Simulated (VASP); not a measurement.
# Core-hole spectrum of SrHI, part 3 of 5

Aim: an X-ray absorption edge of SrHI by the supercell core-hole method. The cell has space group P4/nmm. The start is a cell from a database of measured crystal structures.

VASP 6.6.1, plane waves and PAW; the level of theory is named at each step.

So far. Step 2 (Relaxation): At r2SCAN, with these data sets, the largest force is down to 0.0032 eV/Å.

## Step 4: L2,3 edge, Wyckoff site I c, full hole

This step: supercell core-hole method, LDA, full hole; plane waves and PAW (I, I, Sr_sv, H) (VASP 6.6.1).

One core electron is taken from the first atom, which POSCAR lists as a species of its own, and NELECT stays that of the neutral valence shell, so the cell is charged against a background. NBANDS covers the range above the edge. The first density still holds the charge taken from the core, which is what the BRMIX lines of the log report.

The input, INCAR:

```
SYSTEM = SrHI
PREC = Accurate
ENCUT = 400
EDIFF = 1E-06
NELM = 100
ISMEAR = 0
SIGMA = 0.05
LREAL = Auto
ALGO = Normal
GGA = CA
NBANDS = 440
LWAVE = .FALSE.
LCHARG = .FALSE.
ICORELEVEL = 2
CLNT = 1
CLN = 2
CLL = 1
CLZ = 1
CH_LSPEC = .TRUE.
CH_NEDOS = 1500
CH_SIGMA = 0.5
NELECT = 144
```

The input, POSCAR:

```
SrHI
1.0
    8.7420000000      0.0000000000      0.0000000000
    0.0000000000      8.7420000000      0.0000000000
    0.0000000000      0.0000000000      8.4500000000
I I Sr H
1 7 8 8
Direct
    0.0000000000      0.2500000000      0.6727859425
    0.0000000000      0.7500000000      0.6727859425
    0.5000000000      0.2500000000      0.6727859425
    0.5000000000      0.7500000000      0.6727859425
    0.2500000000      0.0000000000      0.3272140575
    0.2500000000      0.5000000000      0.3272140575
    0.7500000000      0.0000000000      0.3272140575
    0.7500000000      0.5000000000      0.3272140575
    0.0000000000      0.2500000000      0.1521436909
    0.0000000000      0.7500000000      0.1521436909
    0.5000000000      0.2500000000      0.1521436909
    0.5000000000      0.7500000000      0.1521436909
    0.2500000000      0.0000000000      0.8478563091
    0.2500000000      0.5000000000      0.8478563091
    0.7500000000      0.0000000000      0.8478563091
    0.7500000000      0.5000000000      0.8478563091
    0.0000000000      0.0000000000      0.0000000000
    0.0000000000      0.5000000000      0.0000000000
    0.5000000000      0.0000000000      0.0000000000
    0.5000000000      0.5000000000      0.0000000000
    0.2500000000      0.2500000000      0.0000000000
    0.2500000000      0.7500000000      0.0000000000
    0.7500000000      0.2500000000      0.0000000000
    0.7500000000      0.7500000000      0.0000000000
```

The input, KPOINTS:

```
Automatic mesh
0
Gamma
2 2 3
0 0 0
```

The projector-augmented-wave data sets are I, I, Sr_sv and H (PBE family, release 64).

Started as:

```console
> mpirun -np 8 vasp_std
```

The log of the run:

```text
[banner, memory and clock lines left out]
running    8 mpi-ranks, on    1 nodes
 distrk:  each k-point on    8 cores,    1 groups
 distr:  one band on    1 cores,    8 groups

 POSCAR found type information on POSCAR I I SrH
 POSCAR found :  4 types and      24 ions
 [... a notice as in an earlier step ...]

 [... a notice as in an earlier step ...]

 LDA part: xc-table for (Slater(with rela. corr.)+CA(PZ))
 , standard interpolation
 POSCAR, INCAR and KPOINTS ok, starting setup
 FFT: planning ... GRIDC
 FFT: planning ... GRID_SOFT
 FFT: planning ... GRID
 WAVECAR not read
 entering main loop
       N       E                     dE             d eps       ncg     rms          rms(c)
DAV:   1     0.975241001273E+03    0.97524E+03   -0.35364E+04  5280   0.229E+02
DAV:   2     0.858173075737E+02   -0.88942E+03   -0.82858E+03  6248   0.897E+01
DAV:   3     0.217907526734E+02   -0.64027E+02   -0.62163E+02  7008   0.204E+01
DAV:   4     0.187302362255E+02   -0.30605E+01   -0.30241E+01  7720   0.338E+00
DAV:   5     0.186272983751E+02   -0.10294E+00   -0.10293E+00  6400   0.503E-01BRMIX: very serious problems
 the old and the new charge density differ
 old charge density:   145.00000 new  144.00000
    0.308E+02
DAV:   6     0.243085409199E+02    0.56812E+01   -0.72470E-01  6600   0.120E+00    0.101E+02
DAV:   7     0.258394507178E+02    0.15309E+01   -0.87812E-01  6368   0.102E+00    0.202E+01
DAV:   8     0.259164929477E+02    0.77042E-01   -0.46560E-01  6656   0.519E-01    0.155E+01
DAV:   9     0.259136438464E+02   -0.28491E-02   -0.26293E-02  6064   0.107E-01    0.111E+01
DAV:  10     0.259166282077E+02    0.29844E-02   -0.74099E-04  5968   0.308E-02    0.456E+00
DAV:  11     0.259179989780E+02    0.13708E-02   -0.65343E-04  6168   0.343E-02    0.487E-01
DAV:  12     0.259180458507E+02    0.46873E-04   -0.16096E-04  6592   0.103E-02    0.151E-01
DAV:  13     0.259180634601E+02    0.17609E-04   -0.16607E-05  6824   0.567E-03    0.593E-02
DAV:  14     0.259180654790E+02    0.20189E-05   -0.11158E-05  6248   0.232E-03    0.622E-02
DAV:  15     0.259180660927E+02    0.61376E-06   -0.11274E-06  5856   0.696E-04
   1 F= 0.25918066E+02 E0= 0.25918066E+02  d E =-.178526E-27
 Starting Core_Hole_Spec
 Ending Core_Hole_Spec
```

Wall time 7.1 min (8 MPI ranks of Intel Xeon Platinum 8488C (Sapphire Rapids), shared host); peak memory 2 GiB.

From OUTCAR (step 4):

```text
NELECT = 144

 ion  position               nearest neighbor table
   1  0.000  0.250  0.673-  13 3.43  14 3.43  15 3.43  16 3.43   9 4.05
   2  0.000  0.750  0.673-  13 3.43  14 3.43  15 3.43  16 3.43  10 4.05
   3  0.500  0.250  0.673-  13 3.43  14 3.43  15 3.43  16 3.43  11 4.05
   4  0.500  0.750  0.673-  13 3.43  14 3.43  15 3.43  16 3.43  12 4.05
   5  0.250  0.000  0.327-   9 3.43  10 3.43  11 3.43  12 3.43  13 4.05
   6  0.250  0.500  0.327-   9 3.43  10 3.43  11 3.43  12 3.43  14 4.05
   7  0.750  0.000  0.327-   9 3.43  10 3.43  11 3.43  12 3.43  15 4.05
   8  0.750  0.500  0.327-   9 3.43  10 3.43  11 3.43  12 3.43  16 4.05
   9  0.000  0.250  0.152-  17 2.54  18 2.54  21 2.54  23 2.54   5 3.43   6 3.43   7 3.43   8 3.43
                            13 4.02  14 4.02  15 4.02  16 4.02   1 4.05  10 4.37  11 4.37  10 4.37
  10  0.000  0.750  0.152-  17 2.54  18 2.54  22 2.54  24 2.54   5 3.43   6 3.43   7 3.43   8 3.43
                            13 4.02  14 4.02  15 4.02  16 4.02   2 4.05   9 4.37  12 4.37   9 4.37
  11  0.500  0.250  0.152-  19 2.54  20 2.54  21 2.54  23 2.54   5 3.43   6 3.43   7 3.43   8 3.43
                            13 4.02  14 4.02  15 4.02  16 4.02   3 4.05   9 4.37  12 4.37  12 4.37
  12  0.500  0.750  0.152-  19 2.54  20 2.54  22 2.54  24 2.54   5 3.43   6 3.43   7 3.43   8 3.43
                            13 4.02  14 4.02  15 4.02  16 4.02   4 4.05  10 4.37  11 4.37  11 4.37
  13  0.250  0.000  0.848-  17 2.54  19 2.54  21 2.54  22 2.54   1 3.43   2 3.43   3 3.43   4 3.43
                             9 4.02  10 4.02  11 4.02  12 4.02   5 4.05  14 4.37  15 4.37  14 4.37
  14  0.250  0.500  0.848-  18 2.54  20 2.54  21 2.54  22 2.54   1 3.43   2 3.43   3 3.43   4 3.43
                             9 4.02  10 4.02  11 4.02  12 4.02   6 4.05  13 4.37  16 4.37  13 4.37
  15  0.750  0.000  0.848-  17 2.54  19 2.54  23 2.54  24 2.54   1 3.43   2 3.43   3 3.43   4 3.43
                             9 4.02  10 4.02  11 4.02  12 4.02   7 4.05  13 4.37  16 4.37  16 4.37
  16  0.750  0.500  0.848-  18 2.54  20 2.54  23 2.54  24 2.54   1 3.43   2 3.43   3 3.43   4 3.43
                             9 4.02  10 4.02  11 4.02  12 4.02   8 4.05  14 4.37  15 4.37  15 4.37
  17  0.000  0.000  0.000-   9 2.54  10 2.54  13 2.54  15 2.54
  18  0.000  0.500  0.000-   9 2.54  10 2.54  14 2.54  16 2.54
  19  0.500  0.000  0.000-  11 2.54  12 2.54  13 2.54  15 2.54
  20  0.500  0.500  0.000-  11 2.54  12 2.54  14 2.54  16 2.54
  21  0.250  0.250  0.000-   9 2.54  11 2.54  13 2.54  14 2.54
  22  0.250  0.750  0.000-  10 2.54  12 2.54  13 2.54  14 2.54
  23  0.750  0.250  0.000-   9 2.54  11 2.54  15 2.54  16 2.54
  24  0.750  0.750  0.000-  10 2.54  12 2.54  15 2.54  16 2.54

 Found      6 irreducible k-points:

   k-points           NKPTS =      6   k-points in BZ     NKDIM =      6   number of bands    NBANDS=    440

 the core state eigenenergies are
   1-  1s -33268.4504  2s  -5278.8391  2p  -4774.0075  3s  -1098.9794  3p   -931.6797
       3d   -684.2455  4s   -197.9603  4p   -143.0023  4d    -61.3519
   2-  1s -32967.8529  2s  -5086.0504  2p  -4563.4666  3s  -1019.7595  3p   -850.5042
       3d   -597.2409  4s   -172.1045  4p   -119.0932  4d    -41.8676
   3-  1s -32967.8529  2s  -5086.0504  2p  -4563.4666  3s  -1019.7595  3p   -850.5042
       3d   -597.2409  4s   -172.1045  4p   -119.0932  4d    -41.8676
   4-  1s -32967.5905  2s  -5085.7878  2p  -4563.2039  3s  -1019.4965  3p   -850.2413
       3d   -596.9780  4s   -171.8411  4p   -118.8297  4d    -41.6038
   5-  1s -32967.7021  2s  -5085.9004  2p  -4563.3164  3s  -1019.6102  3p   -850.3549
       3d   -597.0916  4s   -171.9564  4p   -118.9452  4d    -41.7199
   6-  1s -32967.7021  2s  -5085.9004  2p  -4563.3164  3s  -1019.6102  3p   -850.3549
       3d   -597.0916  4s   -171.9564  4p   -118.9452  4d    -41.7199
   7-  1s -32967.7021  2s  -5085.9004  2p  -4563.3164  3s  -1019.6102  3p   -850.3549
       3d   -597.0916  4s   -171.9564  4p   -118.9452  4d    -41.7199
   8-  1s -32967.7021  2s  -5085.9004  2p  -4563.3164  3s  -1019.6102  3p   -850.3549
       3d   -597.0916  4s   -171.9564  4p   -118.9452  4d    -41.7199
   9-  1s -15926.5103  2s  -2149.0656  2p  -1908.4581  3s   -325.0636  3p   -247.4336
       3d   -119.3297
  10-  1s -15926.4334  2s  -2148.9866  2p  -1908.3794  3s   -324.9788  3p   -247.3487
       3d   -119.2449
  11-  1s -15926.4334  2s  -2148.9866  2p  -1908.3794  3s   -324.9788  3p   -247.3487
       3d   -119.2449
  12-  1s -15926.3813  2s  -2148.9345  2p  -1908.3273  3s   -324.9266  3p   -247.2965
       3d   -119.1926
  13-  1s -15926.7057  2s  -2149.2574  2p  -1908.6504  3s   -325.2500  3p   -247.6199
       3d   -119.5159
  14-  1s -15926.7057  2s  -2149.2574  2p  -1908.6504  3s   -325.2500  3p   -247.6199
       3d   -119.5159
  15-  1s -15926.7057  2s  -2149.2574  2p  -1908.6504  3s   -325.2500  3p   -247.6199
       3d   -119.5159
  16-  1s -15926.7057  2s  -2149.2574  2p  -1908.6504  3s   -325.2500  3p   -247.6199
       3d   -119.5159
  17-
  18-
  19-
  20-
  21-
  22-
  23-
  24-

 E-fermi :   1.9928

 k-point     1 :       0.0000    0.0000    0.0000
  band No.  band energies     occupation
    ...
     68       0.9924      2.00000
     69       1.2313      2.00000
     70       1.3660      2.00000
     71       1.3660      2.00000
     72       1.3962      2.00000
     73       4.5324      0.00000
     74       4.5419      0.00000
     75       4.9198      0.00000
     76       5.0358      0.00000
     77       5.3147      0.00000
    ...

 k-point     2 :       0.5000    0.0000    0.0000
  band No.  band energies     occupation
    ...
     68       0.9808      2.00000
     69       1.0185      2.00000
     70       1.0322      2.00000
     71       1.3794      2.00000
     72       1.4197      2.00000
     73       4.7469      0.00000
     74       4.9421      0.00000
     75       5.1746      0.00000
     76       5.2467      0.00000
     77       5.2504      0.00000
    ...

  Total      -19.3099283    -19.3099283    -16.1289468      0.0000000      0.0000000      0.0000000
  in kB      -47.9085395    -47.9085395    -40.0164242      0.0000000      0.0000000      0.0000000
  external PRESSURE =     -45.2778344 kB  Pullay stress =       0.0000000 kB

 POSITION                                       TOTAL-FORCE (eV/Angst)
 -----------------------------------------------------------------------------------
      0.00000      2.18550      5.68504         0.000000      0.000000     -0.399556
      0.00000      6.55650      5.68504         0.000000      0.000000      0.115082
      4.37100      2.18550      5.68504         0.000000      0.000000      0.115082
      4.37100      6.55650      5.68504         0.000000      0.000000      0.177102
      2.18550      0.00000      2.76496        -0.084457      0.084457     -0.097460
      2.18550      4.37100      2.76496        -0.084457     -0.084457     -0.097460
      6.55650      0.00000      2.76496         0.084457      0.084457     -0.097460
      6.55650      4.37100      2.76496         0.084457     -0.084457     -0.097460
      0.00000      2.18550      1.28561         0.000000     -0.000000      0.262907
      0.00000      6.55650      1.28561         0.000000      0.000000      0.059242
      4.37100      2.18550      1.28561         0.000000     -0.000000      0.059242
      4.37100      6.55650      1.28561         0.000000      0.000000     -0.007325
      2.18550      0.00000      7.16439         0.490196     -0.490196      0.253994
      2.18550      4.37100      7.16439         0.490196      0.490196      0.253994
      6.55650      0.00000      7.16439        -0.490196     -0.490196      0.253994
      6.55650      4.37100      7.16439        -0.490196      0.490196      0.253994
      0.00000      0.00000      0.00000         0.000000      0.194143     -0.220208
      0.00000      4.37100      0.00000         0.000000     -0.194143     -0.220208
      4.37100      0.00000      0.00000         0.000000      0.019502     -0.031769
      4.37100      4.37100      0.00000         0.000000     -0.019502     -0.031769
      2.18550      2.18550      0.00000        -0.194143      0.000000     -0.220208
      2.18550      6.55650      0.00000        -0.019502      0.000000     -0.031769
      6.55650      2.18550      0.00000         0.194143      0.000000     -0.220208
      6.55650      6.55650      0.00000         0.019502      0.000000     -0.031769
 -----------------------------------------------------------------------------------
    total drift:                                0.000000      0.000000     -0.001456

  FREE ENERGIE OF THE ION-ELECTRON SYSTEM (eV)
  ---------------------------------------------------
  free  energy   TOTEN  =        25.9180660927 eV

  energy  without entropy=       25.9180660927  energy(sigma->0) =       25.91806609

[... 7 parts as in an earlier step ...]

[... 4 further parts left out ...]
```

Numbers from this step:

```yaml
free_energy_toten: 25.92 eV
fermi_energy: 1.993 eV
```

Smoothed further by a Gaussian, to a width of roughly 2 to 2.4 eV in all; heights scale with one over the cell volume; the energy axis is the program's own, and the fall at its high end is where NBANDS ends. Table of imaginary dielectric function times 10^5 by photon energy; read off at these points:

```csv
photon energy (eV),xx,zz
4574.0,5.4e-4,5.0e-4
4576.0,0.0805,0.0700
4578.0,0.428,0.396
4580.0,0.439,0.493
4581.6,0.588,0.631
4582.0,0.614,0.626
4582.3,0.617,0.607
4584.0,0.543,0.532
4586.0,0.465,0.424
4588.0,0.445,0.451
4590.0,0.381,0.440
4592.0,0.270,0.296
4594.0,0.327,0.291
4596.0,0.342,0.304
4596.3,0.342,0.310
4598.0,0.297,0.290
4600.0,0.286,0.304
4602.0,0.270,0.274
4604.0,0.208,0.225
4606.0,0.167,0.198
4608.0,0.0980,0.0955
4610.0,0.00333,0.00310
4612.0,2.4e-6,2.4e-6
```

The smoothed xx curve reaches a tenth of its top at about 4576 eV.

[end of part 3 of 5]

[Lines on the potential files, build, host, timing and source positions are cut from VASP's logs without a mark.]

[Logs are printed without paths, hosts, clocks, repeated set-up lines and the standing remarks that a program may print on its own settings, such as how far it seeks lower states.]

[Hosts, paths, dates, database ids (printed as entryN), source tags and the programs' standing remarks are cut or masked in the printed files.]
